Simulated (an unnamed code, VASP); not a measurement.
# InSi26C27 (Moissanite 3C): VASP beside the unnamed code, part 2 of 2

Wanted: the spread between two codes on one cell, functional and k mesh.  The structure shown is the end of the VASP relaxation below.

VASP 6.6.1 and the unnamed code.

So far: The structure; VASP: relaxation, PBEsol.

## (3) the unnamed code: single point, PBEsol

Level of this step: the unnamed code beside VASP: Kohn-Sham DFT, plane waves, PBEsol (unnamed code).

The unnamed code runs on its default PAW (the set named soft_2) files.

The same cell, functional, mesh and smearing now go to the unnamed code, which takes its cutoff from its data sets.

input.yaml

```yaml
crystal:
  lattice:
    - [0.0, 6.537, 6.537]
    - [6.537, 0.0, 6.537]
    - [6.537, 6.537, 0.0]
  atoms:
    - { symbol: In, position: [0.00086586, 0.99945069, 0.99959071], spin: 0.6 }
    - { symbol: Si, position: [0.99962893, 0.9996385, 0.33618918] }
    - { symbol: Si, position: [0.99987474, 0.99937912, 0.66413924] }
    - { symbol: Si, position: [8.247e-05, 0.33604736, 0.99951455] }
    - { symbol: Si, position: [0.00015127, 0.33312861, 0.33320041] }
    - { symbol: Si, position: [0.99980607, 0.33635948, 0.66410627] }
    - { symbol: Si, position: [0.00014154, 0.66394612, 0.99954924] }
    - { symbol: Si, position: [0.99963874, 0.66435358, 0.33628109] }
    - { symbol: Si, position: [0.00020451, 0.66655461, 0.66658237] }
    - { symbol: Si, position: [0.33698508, 0.99947712, 0.99923653] }
    - { symbol: Si, position: [0.33338918, 1.785e-05, 0.33306634] }
    - { symbol: Si, position: [0.33653709, 0.9997645, 0.66382315] }
    - { symbol: Si, position: [0.33382759, 0.33292126, 0.9998711] }
    - { symbol: Si, position: [0.33328333, 0.33345315, 0.3329552] }
    - { symbol: Si, position: [0.33337813, 0.33329908, 0.66644666] }
    - { symbol: Si, position: [0.33678413, 0.66410898, 0.99944292] }
    - { symbol: Si, position: [0.33332697, 0.66692983, 0.33296607] }
    - { symbol: Si, position: [0.33361984, 0.66655631, 0.66663819] }
    - { symbol: Si, position: [0.66480506, 0.9992357, 0.99948914] }
    - { symbol: Si, position: [0.66436276, 0.99973846, 0.33597687] }
    - { symbol: Si, position: [0.66678057, 0.99996115, 0.6663265] }
    - { symbol: Si, position: [0.66477659, 0.33618196, 0.9993364] }
    - { symbol: Si, position: [0.66669748, 0.33330187, 0.33296652] }
    - { symbol: Si, position: [0.66707909, 0.33294693, 0.6666224] }
    - { symbol: Si, position: [0.66721025, 0.66637317, 0.99978891] }
    - { symbol: Si, position: [0.66693977, 0.66653842, 0.33323898] }
    - { symbol: Si, position: [0.66684219, 0.66669811, 0.66656572] }
    - { symbol: C, position: [0.2500884, 0.24989353, 0.24977243] }
    - { symbol: C, position: [0.24996007, 0.25000025, 0.58313031] }
    - { symbol: C, position: [0.25034025, 0.24965916, 0.91646395] }
    - { symbol: C, position: [0.24988008, 0.58363464, 0.24964787] }
    - { symbol: C, position: [0.2502574, 0.58338618, 0.58307214] }
    - { symbol: C, position: [0.25038724, 0.58308041, 0.9166674] }
    - { symbol: C, position: [0.24993075, 0.91693317, 0.24944467] }
    - { symbol: C, position: [0.250105, 0.91660684, 0.58320787] }
    - { symbol: C, position: [0.28319008, 0.90566699, 0.90530458], spin: 0.6 }
    - { symbol: C, position: [0.58346199, 0.24996598, 0.24947814] }
    - { symbol: C, position: [0.5834411, 0.25001143, 0.58305674] }
    - { symbol: C, position: [0.58402215, 0.24944383, 0.91664279] }
    - { symbol: C, position: [0.58341812, 0.58334318, 0.24985357] }
    - { symbol: C, position: [0.58368929, 0.58303901, 0.58333224] }
    - { symbol: C, position: [0.58380546, 0.58324285, 0.91644657] }
    - { symbol: C, position: [0.5835598, 0.9165675, 0.24976021] }
    - { symbol: C, position: [0.5835421, 0.9166399, 0.58300011] }
    - { symbol: C, position: [0.58401227, 0.91628642, 0.91620689] }
    - { symbol: C, position: [0.91672765, 0.24983958, 0.24975708] }
    - { symbol: C, position: [0.9170844, 0.24961958, 0.58334443] }
    - { symbol: C, position: [0.90635961, 0.28199636, 0.90575104], spin: 0.6 }
    - { symbol: C, position: [0.91697306, 0.58327284, 0.24978821] }
    - { symbol: C, position: [0.91670173, 0.58343321, 0.58331273] }
    - { symbol: C, position: [0.91712415, 0.5830376, 0.91647587] }
    - { symbol: C, position: [0.90594352, 0.90586015, 0.28203119], spin: 0.6 }
    - { symbol: C, position: [0.91669973, 0.91649082, 0.58319899] }
    - { symbol: C, position: [0.90638659, 0.90551674, 0.90568269] }
hamiltonian:
  xc: pbesol
  pseudopotentials: { kind: paw }
magnetization:
  spin_polarized: true
kpoints:
  mp_grid: { grid: [2, 2, 2] }
scf:
  occupations: { method: gaussian, width: 0.05 }
  n_extra_bands: 20
output:
  forces: true
  eigenvalues: true
```

Started as:

```
$ dft run input.yaml --threads 8 --pin off --max-ram 18432MiB --backend cpu --events-out ev --progress --plain --runs-dir out
```

Numbers of over 12 decimals in the logs are rounded to 6 here.

The log of the run:

```text
Warning: the band count 133 (scf.n_extra_bands) hosts the net moment |M| = 2.4000 μB (N_el = 225) but caps the reachable moment at 2·n_bands − N_el = 41.0000 μB, below the 168 bands that the automatic rule leaves for it — a moment growing past the seed, or the majority channel's smearing tail, pins there with fewer empty majority states than that count leaves; raise or omit scf.n_extra_bands unless the cap is intended
scf.n_extra_bands = 20 over 113 filled bands (N_el = 225.0): the run solves 133 bands
Engine: dft, aarch64-unknown-linux-gnu
Pseudopotentials: kind: paw
Pseudopotential: In, paw, valence charge 13, recommended cutoff 420 eV (normal), In.paw
Pseudopotential: Si, paw, valence charge 4, recommended cutoff 420 eV (normal), Si.paw
Pseudopotential: C, paw, valence charge 4, recommended cutoff 420 eV (normal), C.paw
Functional definition: PBEsol
  exchange = pbesol_x
  correlation = pbesol_c
Crystal: 54 atoms, lattice volume = 558.683 Å³
Basis set: ecut = 420 eV, 10969 PW (Γ), exchange–correlation on 128×128×128 points (8 copies of the dense FFT grid, shifted against one another)
Bands: 133, of which v1, the nominal top of the filled ones, is band 113 counted from 1 (112 counted from 0)
Symmetry: 1 space group operations
Space group: P1 (ITA 1), of the structure as read, at distance tolerance 8.2e-5 Å
Magnetic group: BNS 1.1 (UNI 1), of the structure as read, at distance tolerance 8.2e-5 Å
k-points: 8
Non-local potential: In, projectors of the file, l = 0: 2, l = 1: 2, l = 2: 2, l = 3: 2
Non-local potential: Si, projectors of the file, l = 0: 2, l = 1: 2, l = 2: 2
Non-local potential: C, projectors of the file, l = 0: 2, l = 1: 2, l = 2: 1
PAW form: soft (Blöchl's): semilocal exchange-correlation on the pseudo side does not see the compensation charge
PAW frozen core: In, regenerated for the run's functional, and the local potential with it (the file was generated under x = pbe(κ = 0.804, μ = 0.219515), c = pbe(β = 0.066725))
PAW frozen core: Si, regenerated for the run's functional, and the local potential with it (the file was generated under x = pbe(κ = 0.804, μ = 0.219515), c = pbe(β = 0.066725))
PAW frozen core: C, regenerated for the run's functional, and the local potential with it (the file was generated under x = pbe(κ = 0.804, μ = 0.219515), c = pbe(β = 0.066725))
PAW one-centre angular grid: In, 590 points (default); XC on 64 Gauss nodes
PAW one-centre angular grid: Si, 110 points (default); XC on 64 Gauss nodes
PAW one-centre angular grid: C, 110 points (default); XC on 64 Gauss nodes
Initial density: superposition of atomic densities (chi_scale 0.1, normalization cell, long waves kept (reshape's long-wave potential 0.16 eV rms))
Starting moments: Σ|m| = 2.4 μB on 4 of 54 sites
Initial wavefunctions: pseudopotential atomic-orbital guess
Functional: x = pbesol(κ = 0.804, μ = 0.123457), c = pbesol(β = 0.046)
SCF iter   1: F=—  HF=-28399.777503 eV  |F-HF|=—  |Δ(HF+E_count)|=         —  Δρ=7.45e-2 (↑7.26e-2 ↓7.45e-2)  dr2=1.47e2  dr2_m=3.59e-1  M=0.892 μB ∫|m|=1.045 μB  β_m=0.30  ethr=3.10e-3  ⟨swp⟩=6.4  Hψ=9972  notcnv=0  defer=10
preconditioner: auto → Resta (q_TF=auto, 2.345 Å⁻¹)  ε∞=5.3  [insulator: Δε(μ)=0.054 eV  Ē_g=11.422 eV  σ=0.050 eV  W_gap=0.55  n_scr=112 (ndim 8)  ℏωp=23.6 eV  f_vac=0.000  D(μ)=10.28/eV (n_scr^D=58)  ε∞_Penn≈5.3]
spin=Collinear: Resta preconditioning applied to the charge; magnetization (m = ρ↑ − ρ↓) channel mixes plain (no charge-response kernel on spin).
SCF iter   2: F=—  HF=-28368.907523 eV  |F-HF|=—  |Δ(HF+E_count)|=    3.09e1  Δρ=4.31e-2 (↑4.16e-2 ↓4.31e-2)  dr2=4.79e1  dr2_m=1.85e-1  M=0.857 μB ∫|m|=0.972 μB  β_m=0.30  ethr=3.10e-3  ⟨swp⟩=3.0  Hψ=4406  notcnv=0  defer=230
preconditioner: auto → Kerker (q_TF=auto, 2.345 Å⁻¹)  [metal: Δε(μ)=0.017 eV  Ē_g=10.984 eV  σ=0.050 eV  W_gap=0.19  n_scr=112 (ndim 8)  ℏωp=23.6 eV  f_vac=0.000  D(μ)=12.00/eV (n_scr^D=64)]
spin=Collinear: Kerker preconditioning applied to the charge; magnetization (m = ρ↑ − ρ↓) channel mixes plain (no charge-response kernel on spin).
SCF iter   3: F=—  HF=-28354.743335 eV  |F-HF|=—  |Δ(HF+E_count)|=    1.42e1  Δρ=1.50e-2 (↑1.50e-2 ↓1.50e-2)  dr2=2.79e0  dr2_m=1.06e-1  M=0.732 μB ∫|m|=0.879 μB  β_m=0.30  ethr=3.10e-3  ⟨swp⟩=3.2  Hψ=3895  notcnv=0  defer=230
SCF iter   4: F=—  HF=-28354.109801 eV  |F-HF|=—  |Δ(HF+E_count)|=   6.34e-1  Δρ=4.79e-3 (↑4.79e-3 ↓4.51e-3)  dr2=2.48e-1  dr2_m=5.60e-2  M=0.683 μB ∫|m|=0.769 μB  β_m=0.30  ethr=1.24e-3  ⟨swp⟩=2.4  Hψ=2553  notcnv=0  defer=224
SCF iter   5: F=—  HF=-28354.115970 eV  |F-HF|=—  |Δ(HF+E_count)|=   6.17e-3  Δρ=3.00e-3 (↑3.00e-3 ↓2.98e-3)  dr2=6.75e-2  dr2_m=3.24e-2  M=0.611 μB ∫|m|=0.692 μB  β_m=0.30  ethr=1.10e-4  ⟨swp⟩=2.7  Hψ=3756  notcnv=0  defer=224
SCF iter   6: F=—  HF=-28354.115570 eV  |F-HF|=—  |Δ(HF+E_count)|=   4.00e-4  Δρ=2.25e-3 (↑1.98e-3 ↓2.25e-3)  dr2=2.58e-2  dr2_m=2.00e-2  M=0.554 μB ∫|m|=0.626 μB  β_m=0.30  ethr=3.00e-5  ⟨swp⟩=2.1  Hψ=2297  notcnv=0  defer=224
SCF iter   7: F=—  HF=-28354.118906 eV  |F-HF|=—  |Δ(HF+E_count)|=   3.34e-3  Δρ=1.58e-3 (↑1.56e-3 ↓1.58e-3)  dr2=4.38e-3  dr2_m=1.22e-2  M=0.497 μB ∫|m|=0.565 μB  β_m=0.30  ethr=1.14e-5  ⟨swp⟩=2.2  Hψ=3044  notcnv=0  defer=224
Mixer restart at iter 7: flushing history
[...]
SCF iter  15: F=—  HF=-28354.132610 eV  |F-HF|=—  |Δ(HF+E_count)|=   7.53e-6  Δρ=1.27e-5 (↑1.26e-5 ↓1.27e-5)  dr2=7.12e-7  dr2_m=7.24e-7  M=0.050 μB ∫|m|=0.052 μB  β_m=0.99  ethr=1.11e-9  ⟨swp⟩=3.0  Hψ=4277  notcnv=0  defer=224
SCF iter  16: F=—  HF=-28354.132614 eV  |F-HF|=—  |Δ(HF+E_count)|=   4.05e-6  Δρ=9.26e-6 (↑9.26e-6 ↓8.94e-6)  dr2=4.65e-7  dr2_m=3.64e-7  M=0.037 μB ∫|m|=0.038 μB  β_m=0.99  ethr=3.16e-10  ⟨swp⟩=3.0  Hψ=4728  notcnv=0  defer=224
SCF iter  17: F=—  HF=-28354.132616 eV  |F-HF|=—  |Δ(HF+E_count)|=   2.53e-6  Δρ=6.34e-6 (↑6.34e-6 ↓5.35e-6)  dr2=1.11e-7  dr2_m=1.65e-7  M=0.024 μB ∫|m|=0.025 μB  β_m=1.00  ethr=2.07e-10  ⟨swp⟩=3.0  Hψ=4903  notcnv=0  defer=224
SCF iter  18: F=—  HF=-28354.132618 eV  |F-HF|=—  |Δ(HF+E_count)|=   1.94e-6  Δρ=1.72e-6 (↑1.64e-6 ↓1.72e-6)  dr2=7.87e-9  dr2_m=1.34e-8  M=0.004 μB ∫|m|=0.004 μB  β_m=1.00  ethr=4.44e-11  ⟨swp⟩=15.3  Hψ=13969  notcnv=0
SCF iter  19: F=—  HF=-28354.132618 eV  |F-HF|=—  |Δ(HF+E_count)|=   7.00e-8  Δρ=6.19e-7 (↑6.19e-7 ↓4.57e-7)  dr2=3.92e-9  dr2_m=1.07e-9  M=-0.002 μB ∫|m|=0.002 μB  β_m=1.00  ethr=3.50e-12  ⟨swp⟩=5.1  Hψ=8234  notcnv=0
SCF iter  20: F=-28354.132618 eV  HF=-28354.132618 eV  |F-HF|=1.70e-9  |Δ(HF+E_count)|=   9.11e-9  Δρ=3.81e-7 (↑1.74e-7 ↓3.81e-7)  dr2=2.22e-9  dr2_m=1.57e-10  M=-0.001 μB ∫|m|=0.001 μB  ethr=1.74e-12  ⟨swp⟩=4.0  Hψ=5914  notcnv=0
SCF 1 converged in 20 iterations: F = -28354.132618 eV  dr2 = 2.22e-9
  greatest PAW one-centre occupation: 0.982 electrons in one spin orbital (limit 2), on the In atom at site 0 (counted from 0), in its partial waves of l = 2
WARN: the starting moments were not kept: the SCF closed with an absolute magnetisation of 5.4e-4 μB, where they sum to 2.4 μB in size (4 sites). That is at most 0.1 of that sum. Measured as dr2_m measures the in/out step, that magnetisation stands 1.6e-8 eV from none, at or under the dr2_threshold of 1.0e-7 eV: it is no larger than a step whose dr2_m would equal this threshold. The system may hold no moment; this SC [...]
SCF converged after 20 iterations
Magnetization: -0.0005 μB (112.4997 up, 112.5003 down)
Absolute magnetization: 0.0005 μB (∫|ρ↑−ρ↓|, with the PAW one-centre terms)
Spin contamination: 0.0000 ħ² per cell (⟨S²⟩ above its minimum at these occupations)
Per-site moments (μB) at R_I (Å): [(-1.255101319667118e-5, 0.879054), (-1.1271322704239073e-6, 0.757358), (-9.282637384585236e-7, 0.757093), (-1.140042078065322e-6, 0.757127), (1.2063074370859598e-7, 0.778220), (-9.556506538408907e-7, 0.757354), (-9.486899097837607e-7, 0.757273), (-9.641890892046018e-7, 0.756952), (2.5091709581201515e-7, 0.778085), (-1.177608875324422e-6, 0.757224), (1.2163776171193146e-7, 0.778029), [...]
Free energy (F): -28354.132618 eV
Harris-Foulkes:  -28354.132618 eV  (|F-HF|=1.70e-9)
Internal energy: -28354.117962 eV  (E = F + TS)
E sigma→0 (E₀):  -28354.125290 eV
Entropy (-TS):   -0.014656 eV (-0.271 meV/atom)
Fermi energy:    9.897264 eV
--- Per-component energies (eV) ---
  E_band       = 774.853697
  E_kinetic    = 3870.388457
  E_local      = -4126.833933  (includes V_loc(G=0)·N_el)
  E_nonlocal   = 1752.216461
  E_hartree    = 1419.539102
  E_xc         = -2987.855768
  E_vxc        = -3005.623665  (∫ρ·V_xc dr)
  E_paw        = -19634.557416  (= ΣΔE_a)
  E_vpaw       = -554.372318  (= ΣTr[D̂ρ^β])
  E_aug_tail   = 0.000331  (compensation charges beyond the density's cutoff)
  E_ewald      = -8648.641388
  E_core_change = 1.626193  (= ΣΔE_core)
  E_smearing   = -0.014656  (= −TS)
  E_closure    = 0.000000  (closes the sum)
  Σ components = -28354.132618   (vs F -28354.132618, Δ=0.00e0)
--- Forces (eV/Å), atoms counted from 1 ---
  atom   1  In     0.03122350    -0.01670101    -0.00138764
  atom   2  Si    -0.00117504     0.01030952     0.02834307
  atom   3  Si    -0.00789095    -0.01131667     0.03239822
  atom   4  Si     0.01185305     0.02155768     0.00858677
  atom   5  Si    -0.00045655    -0.00000286     0.00592101
  atom   6  Si    -0.01909017    -0.00628759     0.00507892
  atom   7  Si    -0.00708426     0.01863108    -0.01237824
  atom   8  Si    -0.03696341     0.01720537    -0.01161048
  atom   9  Si    -0.00314677    -0.00492160     0.00620528
  atom  10  Si     0.02849329     0.00307805     0.00017997
  atom  11  Si    -0.00777097     0.00477524    -0.00063266
  atom  12  Si    -0.01211419    -0.01341154     0.00944778
  atom  13  Si     0.00550076    -0.00881843     0.00253050
  atom  14  Si    -0.00084133     0.00892889     0.00223097
  atom  15  Si    -0.00274053     0.00620815    -0.00622630
  atom  16  Si    -0.00787920     0.00937387    -0.01944327
  atom  17  Si    -0.00705569    -0.00555956    -0.00735838
  atom  18  Si     0.00637592    -0.00817625    -0.00296083
  atom  19  Si     0.02780539    -0.01219917    -0.00733556
  atom  20  Si     0.00545161    -0.01459842    -0.01000668
  atom  21  Si    -0.00204076     0.01032239     0.00714330
  atom  22  Si     0.01223155    -0.01062273    -0.02734418
  atom  23  Si    -0.01180341     0.01171260     0.00153495
  atom  24  Si     0.00225724     0.00426653     0.00138616
[...]
atom  47  C      0.00278200    -0.01548330    -0.00465063
  atom  48  C     -0.31273819     0.29793109    -0.30655198
  atom  49  C      0.00481557    -0.00294460    -0.00599818
  atom  50  C     -0.00602861     0.00512012    -0.00296741
  atom  51  C      0.00541076    -0.01568158    -0.00285581
  atom  52  C     -0.29481618    -0.30714762     0.31590441
  atom  53  C     -0.00235005     0.00229369    -0.00222998
  atom  54  C      0.30566497     0.30842058     0.29702441
  max |Σ_I F_I| component: 2.78e-7 eV/Å
--- Band table (eV; the first three rows and the last of 16) ---
  k-point 0 ↑: bands = [... 109 lower, 9.3740, 10.0074, 10.0079, 10.0093, 12.1371, 12.1377, 12.1626, 12.3748, ... 16 higher]
  k-point 1 ↑: bands = [... 109 lower, 9.3008, 9.3009, 9.8560, 9.8575, 12.2447, 12.2463, 12.2469, 12.4476, ... 16 higher]
  k-point 2 ↑: bands = [... 109 lower, 9.3001, 9.3010, 9.8559, 9.8578, 12.2443, 12.2462, 12.2472, 12.4471, ... 16 higher]
  k-point 7 ↓: bands = [... 109 lower, 9.3002, 9.3009, 9.8562, 9.8576, 12.2445, 12.2466, 12.2468, 12.4481, ... 16 higher]
```

Wall time 53 s (8 threads of Arm Neoverse N1, shared host); peak memory 3.9 GiB; 6.8 min of CPU time.

In the SCF lines HF is the Harris–Foulkes energy and dr2 the Hartree energy of the density residual, in eV; the loop may stop once dr2 is under the threshold and the program's other checks hold. Hψ counts applications of the Hamiltonian.

## (4) Comparison

Known differences besides the PAW data sets themselves: the data sets hold 225 valence electrons in the unnamed code (default PAW (the set named soft_2) files) and 215 in VASP; the cutoff is 420 eV in the unnamed code and 400 eV in VASP (PREC = Normal, projectors in real space); the unnamed code makes its cores anew for this functional, VASP keeps those of its PBE data sets; VASP leaves aspherical gradient terms in its spheres out (LASPH is not set), the unnamed code keeps them. Total energies have different zeros and are not compared.

At this near-relaxed geometry the largest component of a force difference is 316 meV/Å.

## (5) What moves the difference

The difference is large enough to ask for its cause, so further runs change the set-up of one program at a time, as the table lists.

```
                                                           run  r.m.s. force difference (meV/Å)
                                                      as above                               85
cores kept as stored, as VASP does, whose cores stay as stored                               86
                   norm-conserving potentials (cutoff 1116 eV)                               82
```

Wall times of the further runs, in the table's order: the unnamed code 68 s and the unnamed code 3.7 min, on 8 threads of Arm Neoverse N1, shared host.

## (6) Summary of results

```yaml
r_m_s_force_difference_single_point_pbesol: 85 meV/Å
```

**Reading.** The r.m.s. force difference is 85 meV/Å (single point, PBEsol), beyond the 12 meV/Å picked in this series as the mark of a large difference. For single point, PBEsol: no further run halves the r.m.s. force difference; only the unnamed code's side was varied. 1 further run on this material is not shown. Differences of this kind measure data sets and numerical settings, not the functional's error against experiment.

[Lines on the potential files, build, host, timing and source positions are cut from VASP's logs without a mark.]

[Logs are printed without paths, hosts, clocks, repeated set-up lines and the standing remarks that a program may print on its own settings, such as how far it seeks lower states.]

[Hosts, paths, dates, database ids (printed as entryN), source tags and the programs' standing remarks are cut or masked in the printed files.]
